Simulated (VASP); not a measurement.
# MnS (Fm-3m) in VASP: single point with LDA+U

Aim: the single point of MnS with LDA+U.

Program: VASP 6.6.1. These are calculated values, not measurements. Logs are shortened: lines on timing, memory, paths and dates and some standing lists are left out, and cuts for length are marked.

**1. The cell of the first run**

Symmetry: Fm-3m, No. 225, cubic system. The conventional cell has a = 5.209 Å, b = 5.209 Å, c = 5.209 Å, α = 90.00°, β = 90.00°, γ = 90.00°. Within 3.4 Å of Mn (site symmetry m-3m) lie 6 S at 2.60 Å. S (site symmetry m-3m) has 6 Mn at 2.60 Å within 3.4 Å.

**2. Single point, LDA+U, non-collinear spin, typed start, spin-orbit coupling**

INCAR reads:

```
PREC = Accurate
ENCUT = 520
EDIFF = 1E-6
ISMEAR = -1
SIGMA = 0.02
LREAL = F
LASPH = T
NELM = 150
ALGO = Normal
ISIF = 2
LWAVE = F
LCHARG = T
MAGMOM = 3.182 3.182 0 0 0 0
LORBIT = 11
LSORBIT = T
GGA_COMPAT = F
LORBMOM = T
LMAXMIX = 4
LDAU = T
LDAUTYPE = 2
LDAUL = 2 -1
LDAUU = 5.2 0
LDAUJ = 0 0
LDAUPRINT = 1
GGA = CA
LVHAR = T
NBANDS = 31
```

KPOINTS reads:

```
regular mesh
0
Gamma
  6 6 6
```

POSCAR reads:

```
MnS
1.0
    0.0000000000      2.6045000000      2.6045000000
    2.6045000000      0.0000000000      2.6045000000
    2.6045000000      2.6045000000      0.0000000000
Mn S
1 1
Direct
    0.0000000000      0.0000000000      0.0000000000
    0.5000000000      0.5000000000      0.5000000000
```

Potentials or basis: VASP PAW LDA potentials, release 64 (Mn_pv, S).

On the command line:

```sh
cat potpaw_LDA.64/Mn_pv/POTCAR potpaw_LDA.64/S/POTCAR > POTCAR
mpirun -np 1 vasp_ncl > vasp.out
```

OUTCAR:

```text
PREC = Accurate
   ENCUT = 520
   EDIFF = 1E-6
   ISMEAR = -1
   LREAL = F
   LASPH = T
   NELM = 150
   ISIF = 2
   LORBIT = 11
   LSORBIT = T
   GGA = CA

 ion  position               nearest neighbor table
   1  0.000  0.000  0.000-   2 2.60   2 2.60   2 2.60   2 2.60   2 2.60   2 2.60
   2  0.500  0.500  0.500-   1 2.60   1 2.60   1 2.60   1 2.60   1 2.60   1 2.60

  LATTYP: Found a face centered cubic cell.
 ALAT       =     5.2090000000

  Lattice vectors:

 A1 = (   0.0000000000,   2.6045000000,   2.6045000000)
 A2 = (   2.6045000000,   0.0000000000,   2.6045000000)
 A3 = (   2.6045000000,   2.6045000000,   0.0000000000)

Analysis of symmetry for initial positions (statically):
=====================================================================
 Subroutine PRICEL returns:
 Original cell was already a primitive cell.

 Routine SETGRP: Setting up the symmetry group for a
 face centered cubic supercell.

 Subroutine GETGRP returns: Found 48 space group operations
 (whereof 48 operations were pure point group operations)
 out of a pool of 48 trial point group operations.

The static configuration has the point symmetry O_h .

Analysis of symmetry for dynamics (positions and initial velocities):
=====================================================================
 Subroutine PRICEL returns:
 Original cell was already a primitive cell.

 Routine SETGRP: Setting up the symmetry group for a
 face centered cubic supercell.

 Subroutine GETGRP returns: Found 48 space group operations
 (whereof 48 operations were pure point group operations)
 out of a pool of 48 trial point group operations.

The dynamic configuration has the point symmetry O_h .

Analysis of structural, dynamic, and magnetic symmetry:
=====================================================================
 Subroutine PRICEL returns:
 Original cell was already a primitive cell.

 Routine SETGRP: Setting up the symmetry group for a
 face centered cubic supercell.

 Subroutine GETGRP returns: Found  4 space group operations
 (whereof  4 operations were pure point group operations)
 out of a pool of 48 trial point group operations.

The overall configuration has the point symmetry C_2h.

 Subroutine INISYM returns: Found  4 space group operations
 (whereof  4 operations are pure point group operations),
 and found     1 'primitive' translations

----------------------------------------------------------------------------------------

                                     Primitive cell

  volume of cell :      35.3348

  direct lattice vectors                    reciprocal lattice vectors
     0.000000000  2.604500000  2.604500000    -0.191975427  0.191975427  0.191975427
     2.604500000  0.000000000  2.604500000     0.191975427 -0.191975427  0.191975427
     2.604500000  2.604500000  0.000000000     0.191975427  0.191975427 -0.191975427

  length of vectors
     3.683319223  3.683319223  3.683319223     0.332511194  0.332511194  0.332511194

  position of ions in fractional coordinates (direct lattice)
     0.000000000  0.000000000  0.000000000
     0.500000000  0.500000000  0.500000000

  ion indices of the primitive-cell ions
   primitive index   ion index
                 1           1
                 2           2

----------------------------------------------------------------------------------------

 KPOINTS: regular mesh

Automatic generation of k-mesh.
 Grid dimensions read from file:
 generate k-points for:    6    6    6

 Generating k-lattice:

  Cartesian coordinates                     Fractional coordinates (reciprocal lattice)
    -0.031995905  0.031995905  0.031995905     0.166666667  0.000000000  0.000000000
     0.031995905 -0.031995905  0.031995905     0.000000000  0.166666667  0.000000000
     0.031995905  0.031995905 -0.031995905     0.000000000  0.000000000  0.166666667

  Length of vectors
     0.055418532  0.055418532  0.055418532

  Shift w.r.t. Gamma in fractional coordinates (k-lattice)
[... 125 lines left out ...]
 -0.0001  0.4755  0.0012  0.0000  0.0008     -0.0000 -0.0000  0.0001 -0.0055  0.0001
  0.0000  0.0012  0.5167  0.0012  0.0000      0.0000 -0.0001  0.0000  0.0001 -0.0000
 -0.0001  0.0000  0.0012  0.4755 -0.0008      0.0000  0.0055 -0.0001  0.0000  0.0001
  0.0000  0.0008  0.0000 -0.0008  0.5167      0.0110 -0.0001  0.0000 -0.0001 -0.0000

 occupancies and eigenvectors

  o =  0.0151  v =  0.4587  0.0043  0.0054  0.0040  0.0000 -0.3244  0.2719 -0.0038 -0.2660  0.0018      0.0000  0.3805 -0.0000 -0.3805 -0.0025 -0.3244 -0.2662 -0.0038  0.2721 -0.0018
  o =  0.0151  v = -0.0043  0.4999  0.0084  0.4999 -0.0000 -0.0030 -0.3556  0.0059 -0.3514 -0.0029      0.0000  0.0029  0.0000 -0.0029 -0.0041 -0.0030 -0.3514  0.0059 -0.3556  0.0029
  o =  0.0151  v =  0.5380  0.0002 -0.0046  0.0004 -0.0000 -0.3804 -0.2291  0.0033  0.2295  0.0076      0.0000 -0.3244  0.0000  0.3244 -0.0107 -0.3804  0.2296  0.0033 -0.2292 -0.0076
  o =  0.0750  v =  0.0073 -0.0029 -0.0002 -0.0029  0.0000  0.0052  0.0003 -0.0001  0.0038 -0.5000      0.0000  0.0025 -0.0000 -0.0025 -0.7070  0.0052  0.0038 -0.0001  0.0003  0.5000
  o =  0.0750  v = -0.0001  0.0045 -0.7070  0.0045 -0.0000  0.0001  0.0067  0.4996 -0.0003 -0.0001      0.0000  0.0050 -0.0005 -0.0050  0.0002  0.0001 -0.0003  0.5003  0.0067  0.0001
  o =  0.9356  v = -0.4937 -0.0042 -0.0076 -0.0041 -0.0000 -0.3491 -0.2501 -0.0054  0.2560 -0.0018      0.0000  0.3579 -0.0000 -0.3579 -0.0025 -0.3491  0.2560 -0.0054 -0.2501  0.0018
  o =  0.9358  v = -0.0040  0.4999  0.0064  0.4999  0.0000  0.0029  0.3513 -0.0045  0.3557 -0.0043      0.0000 -0.0031  0.0000  0.0031  0.0061  0.0029  0.3557 -0.0045  0.3513  0.0043
  o =  0.9360  v = -0.5062 -0.0002  0.0074 -0.0002  0.0000 -0.3579  0.2470  0.0053 -0.2467 -0.0054      0.0000 -0.3490 -0.0000  0.3490 -0.0077 -0.3579 -0.2467  0.0053  0.2470  0.0054
  o =  0.9585  v = -0.0098  0.0043 -0.0001  0.0043  0.0000  0.0069  0.0055  0.0000  0.0006  0.4999      0.0000  0.0035  0.0000 -0.0035 -0.7070  0.0069  0.0006  0.0000  0.0055 -0.4999
  o =  0.9585  v = -0.0001  0.0060 -0.7070  0.0060  0.0000 -0.0000  0.0010 -0.5016 -0.0095  0.0000      0.0000 -0.0075  0.0023  0.0075  0.0001 -0.0000 -0.0095 -0.4982  0.0011 -0.0000

 number of electron      18.9999989 magnetization       3.5344667      3.5344667      0.0000000

 Free energy of the ion-electron system (eV)
  ---------------------------------------------------
  ext. energy  EPLUGINS =         0.00000000
  ---------------------------------------------------
  free energy    TOTEN  =       -13.44329968 eV

  energy without entropy =      -13.44329968  energy(sigma->0) =      -13.44329968

 E-fermi :   6.4835     XC(G=0): -10.9410

 val. band max:        6.1582787327   @ k =   0.0000   0.0000   0.5000
 cond. band min:       6.8006624760   @ k =   0.0000   0.5000   0.5000
 fundamental gap:      0.6423837432
 Fermi energy:         6.4835400275

 k-point     1 :       0.0000    0.0000    0.0000
  band No.  band energies     occupation
      1     -44.4278      1.00000
      2     -44.0220      1.00000
      3     -43.5193      1.00000
      4     -39.7664      1.00000
      5     -39.3659      1.00000
      6     -39.0207      1.00000
[... 805 lines left out ...]
     30      14.2973      0.00000
     31      14.6157      0.00000

 [... further k-points ...]
[... 5 lines left out ...]
  --------------------------------------------------------------------------------------
  -------------------------------------------------------------------------------------
  Total       -0.4129594     -0.4129594     -0.4130207      0.0000478      0.0000009     -0.0000009
  in kB      -18.7247005    -18.7247005    -18.7274798      0.0021684      0.0000411     -0.0000425
  external PRESSURE =     -18.7256269 kB  Pullay stress =       0.0000000 kB

 VOLUME and BASIS-vectors are now :
 -----------------------------------------------------------------------------
  energy-cutoff  :      520.00
  volume of cell :       35.33
      direct lattice vectors                 reciprocal lattice vectors
     0.000000000  2.604500000  2.604500000    -0.191975427  0.191975427  0.191975427
     2.604500000  0.000000000  2.604500000     0.191975427 -0.191975427  0.191975427
     2.604500000  2.604500000  0.000000000     0.191975427  0.191975427 -0.191975427

 POSITION                                       TOTAL-FORCE (eV/Angst)
 -----------------------------------------------------------------------------------
      0.00000      0.00000      0.00000         0.000000      0.000000     -0.000000
      2.60450      2.60450      2.60450        -0.000000      0.000000      0.000000
 -----------------------------------------------------------------------------------
    total drift:                               -0.000000      0.000000      0.000000

  FREE ENERGIE OF THE ION-ELECTRON SYSTEM (eV)
  ---------------------------------------------------
  free  energy   TOTEN  =       -13.4432996774 eV

  energy  without entropy=      -13.4432996762  energy(sigma->0) =      -13.44329968

 orbital moment (x)

 # of ion     p       d       tot
 ----------------------------------------
  1        -0.000   0.001   0.001
  2         0.000   0.000   0.000
 ----------------------------------------
           -0.000   0.001   0.001

 orbital moment (y)

 # of ion     p       d       tot
 ----------------------------------------
  1        -0.000   0.001   0.001
  2         0.000   0.000   0.000
 ----------------------------------------
           -0.000   0.001   0.001

 orbital moment (z)

 # of ion     p       d       tot
 ----------------------------------------
  1         0.000  -0.000  -0.000
  2         0.000   0.000   0.000
 ----------------------------------------
            0.000  -0.000  -0.000

 Spin-Orbit-Coupling matrix elements

 Ion:    1  E_soc:     -0.0286917
 l=   1
     0.0000000    -0.0037555    -0.0037565
    -0.0037555     0.0000000    -0.0037555
    -0.0037565    -0.0037555     0.0000000
 l=   2
     0.0000000    -0.0001578     0.0000000    -0.0001578    -0.0011762
    -0.0001578     0.0000000    -0.0004853    -0.0002900    -0.0001630
     0.0000000    -0.0004853     0.0000000    -0.0004853     0.0000000
    -0.0001578    -0.0002900    -0.0004853     0.0000000    -0.0001630
    -0.0011762    -0.0001630     0.0000000    -0.0001630     0.0000000
 l=   3
     0.0000000     0.0000000     0.0000000     0.0000000     0.0000000     0.0000000     0.0000000
     0.0000000     0.0000000     0.0000000     0.0000000     0.0000000     0.0000000     0.0000000
     0.0000000     0.0000000     0.0000000     0.0000000     0.0000000     0.0000000     0.0000000
     0.0000000     0.0000000     0.0000000     0.0000000     0.0000000     0.0000000     0.0000000
     0.0000000     0.0000000     0.0000000     0.0000000     0.0000000     0.0000000     0.0000000
     0.0000000     0.0000000     0.0000000     0.0000000     0.0000000     0.0000000     0.0000000
     0.0000000     0.0000000     0.0000000     0.0000000     0.0000000     0.0000000     0.0000000

 Ion:    2  E_soc:     -0.0017189
 l=   1
     0.0000000    -0.0002924    -0.0002746
    -0.0002924     0.0000000    -0.0002924
    -0.0002746    -0.0002924     0.0000000
 l=   2
     0.0000000     0.0000000     0.0000000     0.0000000     0.0000000
     0.0000000     0.0000000     0.0000000     0.0000000     0.0000000
     0.0000000     0.0000000     0.0000000     0.0000000     0.0000000
     0.0000000     0.0000000     0.0000000     0.0000000     0.0000000
     0.0000000     0.0000000     0.0000000     0.0000000     0.0000000
 l=   3
     0.0000000     0.0000000     0.0000000     0.0000000     0.0000000     0.0000000     0.0000000
     0.0000000     0.0000000     0.0000000     0.0000000     0.0000000     0.0000000     0.0000000
     0.0000000     0.0000000     0.0000000     0.0000000     0.0000000     0.0000000     0.0000000
     0.0000000     0.0000000     0.0000000     0.0000000     0.0000000     0.0000000     0.0000000
     0.0000000     0.0000000     0.0000000     0.0000000     0.0000000     0.0000000     0.0000000
     0.0000000     0.0000000     0.0000000     0.0000000     0.0000000     0.0000000     0.0000000
     0.0000000     0.0000000     0.0000000     0.0000000     0.0000000     0.0000000     0.0000000

 total charge

# of ion       s       p       d       tot
------------------------------------------
    1        0.230   6.178   4.902  11.309
    2        1.320   2.448   0.000   3.767
--------------------------------------------------
tot          1.549   8.625   4.902  15.076

 magnetization (x)

# of ion       s       p       d       tot
------------------------------------------
    1        0.029   0.023   3.194   3.246
    2        0.012   0.048   0.000   0.060
--------------------------------------------------
tot          0.041   0.071   3.194   3.306

 magnetization (y)

# of ion       s       p       d       tot
------------------------------------------
    1        0.029   0.023   3.194   3.246
    2        0.012   0.048   0.000   0.060
--------------------------------------------------
tot          0.041   0.071   3.194   3.306

 magnetization (z)

# of ion       s       p       d       tot
------------------------------------------
    1        0.000   0.000   0.000   0.000
    2        0.000   0.000   0.000   0.000
--------------------------------------------------
tot          0.000   0.000   0.000   0.000
```

Run time: 2.3 min. Hardware: 1 thread of AMD EPYC 7R43 (Zen 3), shared host; peak memory 0.23 GiB.

Results:

```
Free energy                                           : -13.4433 eV
Pressure                                              : -1.9 GPa
Net moment                                            : 5.00 μB per cell
Valence electrons inside the program's atomic spheres : Mn 11.31; S 3.77
```

Moments on the atoms (μB; x, y, z):
```
Mn  3.25 3.25 0.00
S   0.06 0.06 0.00
```

Caveat: a cell with one magnetic atom can't hold antiferromagnetic order, which such compounds often take. The state reached can hang on the start; a lower one may exist.
